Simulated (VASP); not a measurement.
# SbRh3 (Pm-3m) in VASP: single point with r2SCAN

Aim: the single point of SbRh3 with r2SCAN.

Program: VASP 6.6.1. These are calculated values, not measurements. Logs are shortened: lines on timing, memory, paths and dates and some standing lists are left out, and cuts for length are marked.

### 1 The crystal as given

Symmetry: Pm-3m, No. 221, cubic system. The conventional cell has a = 3.929 Å, b = 3.929 Å, c = 3.929 Å, α = 90.00°, β = 90.00°, γ = 90.00°. Around Sb (site symmetry m-3m) lie 12 Rh at 2.78 Å. Rh (site symmetry 4/mmm) is surrounded by 4 Sb at 2.78 Å and 8 Rh at 2.78 Å.

The cell comes from a database or a generator and needn't be the stable form of this composition.

### 2 Single point, r2SCAN

Input file POSCAR:

```
SbRh3
1.0
    3.9288484900      0.0000000000      0.0000000000
    0.0000000000      3.9288484900      0.0000000000
    0.0000000000      0.0000000000      3.9288484900
Sb Rh
1 3
Direct
    0.0000000000      0.0000000000      0.0000000000
    0.5000000000      0.5000000000      0.0000000000
    0.5000000000      0.0000000000      0.5000000000
    0.0000000000      0.5000000000      0.5000000000
```

Input file INCAR.step1:

```
ALGO = Normal ; EDIFF = 1E-4
ENCUT = 520 ; GGA = PE
ISMEAR = -1 ; LASPH = T
LCHARG = F ; LREAL = F
LWAVE = T ; NBANDS = 33
NELM = 100 ; PREC = Accurate
SIGMA = 0.15
```

Input file INCAR.step2:

```
ALGO = Normal ; EDIFF = 1E-7
ENCUT = 520 ; ISIF = 2
ISMEAR = -1 ; ISTART = 1
LASPH = T ; LCHARG = F
LMIXTAU = T ; LREAL = F
LWAVE = F ; METAGGA = R2SCAN
NBANDS = 33 ; NELM = 100
PREC = Accurate ; SIGMA = 0.15
```

Input file KPOINTS:

```
k-points
0
Gamma
  6 6 6
```

Potentials or basis: VASP PAW PBE potentials, release 64 (Sb, Rh_pv).

On the command line:

```bash
cat potpaw_PBE.64/Sb/POTCAR potpaw_PBE.64/Rh_pv/POTCAR > POTCAR
cp INCAR.step1 INCAR
mpirun -np 1 vasp_std > vasp.out
cp INCAR.step2 INCAR
mpirun -np 1 vasp_std > vasp.out
```

OUTCAR:

```text
EDIFF = 1E-7
   ENCUT = 520
   ISIF = 2
   ISMEAR = -1
   ISTART = 1
   LASPH = T
   LREAL = F
   METAGGA = R2SCAN
   NELM = 100
   PREC = Accurate

 ion  position               nearest neighbor table
   1  0.000  0.000  0.000-   2 2.78   3 2.78   4 2.78   3 2.78   4 2.78   2 2.78   4 2.78   4 2.78
                             2 2.78   3 2.78   3 2.78   2 2.78
   2  0.500  0.500  0.000-   1 2.78   3 2.78   4 2.78   3 2.78   4 2.78   1 2.78   3 2.78   3 2.78
                             1 2.78   4 2.78   4 2.78   1 2.78
   3  0.500  0.000  0.500-   1 2.78   2 2.78   4 2.78   1 2.78   2 2.78   2 2.78   4 2.78   2 2.78
                             1 2.78   4 2.78   1 2.78   4 2.78
   4  0.000  0.500  0.500-   1 2.78   2 2.78   3 2.78   1 2.78   2 2.78   1 2.78   3 2.78   1 2.78
                             2 2.78   3 2.78   2 2.78   3 2.78

  LATTYP: Found a simple cubic cell.
 ALAT       =     3.9288484900

  Lattice vectors:

 A1 = (   3.9288484900,   0.0000000000,   0.0000000000)
 A2 = (   0.0000000000,   3.9288484900,   0.0000000000)
 A3 = (   0.0000000000,   0.0000000000,   3.9288484900)

Analysis of symmetry for initial positions (statically):
=====================================================================
 Subroutine PRICEL returns:
 Original cell was already a primitive cell.

 Routine SETGRP: Setting up the symmetry group for a
 simple cubic supercell.

 Subroutine GETGRP returns: Found 48 space group operations
 (whereof 48 operations were pure point group operations)
 out of a pool of 48 trial point group operations.

The static configuration has the point symmetry O_h .

Analysis of symmetry for dynamics (positions and initial velocities):
=====================================================================
 Subroutine PRICEL returns:
 Original cell was already a primitive cell.

 Routine SETGRP: Setting up the symmetry group for a
 simple cubic supercell.

 Subroutine GETGRP returns: Found 48 space group operations
 (whereof 48 operations were pure point group operations)
 out of a pool of 48 trial point group operations.

The dynamic configuration has the point symmetry O_h .

 Subroutine INISYM returns: Found 48 space group operations
 (whereof 48 operations are pure point group operations),
 and found     1 'primitive' translations

----------------------------------------------------------------------------------------

                                     Primitive cell

  volume of cell :      60.6451

  direct lattice vectors                    reciprocal lattice vectors
     3.928848490  0.000000000  0.000000000     0.254527504  0.000000000  0.000000000
     0.000000000  3.928848490  0.000000000     0.000000000  0.254527504  0.000000000
     0.000000000  0.000000000  3.928848490     0.000000000  0.000000000  0.254527504

  length of vectors
     3.928848490  3.928848490  3.928848490     0.254527504  0.254527504  0.254527504

  position of ions in fractional coordinates (direct lattice)
     0.000000000  0.000000000  0.000000000
     0.500000000  0.500000000  0.000000000
     0.500000000  0.000000000  0.500000000
     0.000000000  0.500000000  0.500000000

  ion indices of the primitive-cell ions
   primitive index   ion index
                 1           1
                 2           2
                 3           3
                 4           4

----------------------------------------------------------------------------------------

 KPOINTS: k-points

Automatic generation of k-mesh.
 Grid dimensions read from file:
 generate k-points for:    6    6    6

 Generating k-lattice:

  Cartesian coordinates                     Fractional coordinates (reciprocal lattice)
     0.042421251  0.000000000  0.000000000     0.166666667  0.000000000  0.000000000
     0.000000000  0.042421251  0.000000000     0.000000000  0.166666667  0.000000000
     0.000000000  0.000000000  0.042421251     0.000000000  0.000000000  0.166666667

  Length of vectors
     0.042421251  0.042421251  0.042421251

  Shift w.r.t. Gamma in fractional coordinates (k-lattice)
     0.000000000  0.000000000  0.000000000

 Subroutine IBZKPT returns following result:
 ===========================================

 Found     20 irreducible k-points:

 Following reciprocal coordinates:
            Coordinates               Weight
  0.000000  0.000000  0.000000      1.000000
  0.166667  0.000000  0.000000      6.000000
  0.333333  0.000000  0.000000      6.000000
  0.500000  0.000000  0.000000      3.000000
  0.166667  0.166667  0.000000     12.000000
  0.333333  0.166667  0.000000     24.000000
[... 12 lines left out ...]
  0.500000  0.500000  0.333333      6.000000
  0.500000  0.500000  0.500000      1.000000
   k-points           NKPTS =     20   k-points in BZ     NKDIM =     20   number of bands    NBANDS=     33
   number of dos      NEDOS =    301   number of ions     NIONS =      4
   total plane-waves  NPLWV =  27000
   dimension x,y,z NGX =    30 NGY =   30 NGZ =   30
   dimension x,y,z NGXF=    60 NGYF=   60 NGZF=   60
   ions per type =               1   3
   NGX,Y,Z   is equivalent  to a cutoff of  12.69, 12.69, 12.69 a.u.
   NGXF,Y,Z  is equivalent  to a cutoff of  25.39, 25.39, 25.39 a.u.
 SYSTEM =  unknown system
   PREC   = accura    normal or accurate (medium, high low for compatibility)
   ISTART =      1    job   : 0-new  1-cont  2-samecut
   ICHARG =      0    charge: 1-file 2-atom 10-const
   ISPIN  =      1    spin polarized calculation?
   LNONCOLLINEAR =      F non collinear calculations
   LSORBIT =      F    spin-orbit coupling
   LASPH  =      T    aspherical Exc in radial PAW
   ENCUT  =  520.0 eV  38.22 Ry    6.18 a.u.   7.31  7.31  7.31*2*pi/ulx,y,z
   NELM   =    100;   NELMIN=  2; NELMDL=  0     # of ELM steps
   EDIFF  = 0.1E-06   stopping-criterion for ELM
   LREAL  =      F    real-space projection
   EDIFFG = 0.1E-05   stopping-criterion for IOM
   NSW    =      0    number of steps for IOM
   IBRION =     -1    ionic relax: 0-MD 1-quasi-New 2-CG
   NFREE  =      0    steps in history (QN), initial steepest desc. (CG)
   ISIF   =      2    stress and relaxation
   ISYM   =      2    0-nonsym 1-usesym 2-fastsym
   POTIM  = 0.5000    time-step for ionic-motion
   TEBEG  =    0.0;   TEEND  =   0.0 temperature during run
   PSTRESS=    0.0 pullay stress
   NELECT =      50.0000    total number of electrons
   NUPDOWN=      -1.0000    fix difference up-down
   EMIN   =  10.00;   EMAX   =-10.00  energy-range for DOS
   EFERMI =   0.00;   METHOD = LEGACY
   ISMEAR =    -1;   SIGMA  =   0.15  broadening in eV -4-tet -1-fermi 0-gaus
   EFERMI_NEDOS =   21; number of points for ismear=-14 and -15
   IALGO  =     38    algorithm
   IMIX   =      4    mixing-type and parameters
     AMIX     =   0.40;   BMIX     =  1.00
     AMIX_MAG =   1.60;   BMIX_MAG =  1.00
  volume/ion in A,a.u.               =      15.16       102.31
  Fermi-wavevector in a.u.,A,eV,Ry     =   1.535087  2.900893 32.062005  2.356491
  Thomas-Fermi vector in A             =   2.641924
   LORBIT       =      0    0 simple, 1 ext, 2 COOP (PROOUT), +10 PAW based schemes
   METAGGA = R2SCAN    functional components
   LHFCALC =     F    Hartree Fock is set to
   AEXX    =    0.0000 exact exchange contribution
   IVDW    =     0    specifies the selected vdW correction
   LEPSILON=     F    determine dielectric tensor
   LRPA    =     F    only Hartree local field effects (RPA)
 non-spin polarized calculation
  energy-cutoff  :      520.00
  volume of cell :       60.65
 maximum number of plane-waves:      1659
 NGX is ok and might be reduce to    30
   NGX = 15   NGY = 15   NGZ = 15

 number of electron      49.9999976 magnetization

 Free energy of the ion-electron system (eV)
  ---------------------------------------------------
  ext. energy  EPLUGINS =         0.00000000
  ---------------------------------------------------
  free energy    TOTEN  =       -99.30025011 eV

  energy without entropy =      -99.12062163  energy(sigma->0) =      -99.21043587

 E-fermi :  11.8906     XC(G=0): -14.2931

 val. band max:       11.8726148981   @ k =   0.3333   0.3333   0.3333
 cond. band min:      12.0428916605   @ k =   0.5000   0.3333   0.1667
 fundamental gap:      0.1702767624
 Fermi energy:        11.8905756534

 k-point     1 :       0.0000    0.0000    0.0000
  band No.  band energies     occupation
      1     -35.8997      2.00000
      2     -35.8997      2.00000
      3     -35.8997      2.00000
      4     -35.6884      2.00000
      5     -35.6884      2.00000
      6     -35.6884      2.00000
[... 25 lines left out ...]
     32      20.9686      0.00000
     33      20.9686      0.00000

 k-point     2 :       0.1667    0.0000    0.0000
  band No.  band energies     occupation
      1     -35.8847      2.00000
      2     -35.8847      2.00000
      3     -35.8768      2.00000
      4     -35.6928      2.00000
      5     -35.6928      2.00000
      6     -35.6894      2.00000
[... 25 lines left out ...]
     32      20.9131      0.00000
     33      20.9131      0.00000

 k-point     3 :       0.3333    0.0000    0.0000
  band No.  band energies     occupation
      1     -35.8484      2.00000
      2     -35.8484      2.00000
      3     -35.8156      2.00000
      4     -35.7075      2.00000
      5     -35.7075      2.00000
      6     -35.6916      2.00000
[... 25 lines left out ...]
     32      19.9116      0.00000
     33      20.1501      0.00000

 k-point     4 :       0.5000    0.0000    0.0000
  band No.  band energies     occupation
      1     -35.8237      2.00000
      2     -35.8237      2.00000
      3     -35.7612      2.00000
      4     -35.7213      2.00000
      5     -35.7213      2.00000
      6     -35.6927      2.00000
[... 529 lines left out ...]
     32      20.1109      0.00000
     33      23.3609      0.00000

 k-point    19 :       0.5000    0.5000    0.3333
  band No.  band energies     occupation
      1     -35.9484      2.00000
      2     -35.8956      2.00000
      3     -35.8720      2.00000
      4     -35.8720      2.00000
      5     -35.5766      2.00000
      6     -35.5766      2.00000
[... 25 lines left out ...]
     32      18.9754      0.00000
     33      23.5209      0.00000

 k-point    20 :       0.5000    0.5000    0.5000
  band No.  band energies     occupation
      1     -35.9771      2.00000
      2     -35.8953      2.00000
      3     -35.8953      2.00000
      4     -35.8953      2.00000
      5     -35.5543      2.00000
      6     -35.5543      2.00000
[... 25 lines left out ...]
     32      17.9203      0.00000
     33      25.4124      0.00000

------------------------ aborting loop because EDIFF is reached ----------------------------------------

  FORCE on cell =-STRESS in cart. coord.  units (eV):
  Direction    XX          YY          ZZ          XY          YZ          ZX
  --------------------------------------------------------------------------------------
  -------------------------------------------------------------------------------------
  Total        0.0823407      0.0823407      0.0823407      0.0000000      0.0000000      0.0000000
  in kB        2.1753499      2.1753499      2.1753499      0.0000000      0.0000000      0.0000000
  external PRESSURE =       2.1753499 kB  Pullay stress =       0.0000000 kB

 VOLUME and BASIS-vectors are now :
 -----------------------------------------------------------------------------
  energy-cutoff  :      520.00
  volume of cell :       60.65
      direct lattice vectors                 reciprocal lattice vectors
     3.928848490  0.000000000  0.000000000     0.254527504  0.000000000  0.000000000
     0.000000000  3.928848490  0.000000000     0.000000000  0.254527504  0.000000000
     0.000000000  0.000000000  3.928848490     0.000000000  0.000000000  0.254527504

 POSITION                                       TOTAL-FORCE (eV/Angst)
 -----------------------------------------------------------------------------------
      0.00000      0.00000      0.00000         0.000000      0.000000      0.000000
      1.96442      1.96442      0.00000         0.000000      0.000000      0.000000
      1.96442      0.00000      1.96442         0.000000      0.000000      0.000000
      0.00000      1.96442      1.96442         0.000000      0.000000      0.000000
 -----------------------------------------------------------------------------------
    total drift:                                0.000000      0.000000     -0.000000

  FREE ENERGIE OF THE ION-ELECTRON SYSTEM (eV)
  ---------------------------------------------------
  free  energy   TOTEN  =       -99.3002501135 eV

  energy  without entropy=      -99.1206216273  energy(sigma->0) =      -99.21043587
```

It took 4.3 min on 1 thread of Intel Xeon 6975P-C, shared host; peak memory 0.19 GiB.

Results:

```yaml
Free_energy: -99.3003 eV
Pressure: 0.2 GPa
Band_gap_on_the_k_mesh: none (metal or under the smearing width)
```

Caveat: the PAW data sets were made with another functional, which shifts forces and pressure a little. Spin-orbit coupling is left out, which matters for the levels of Sb.
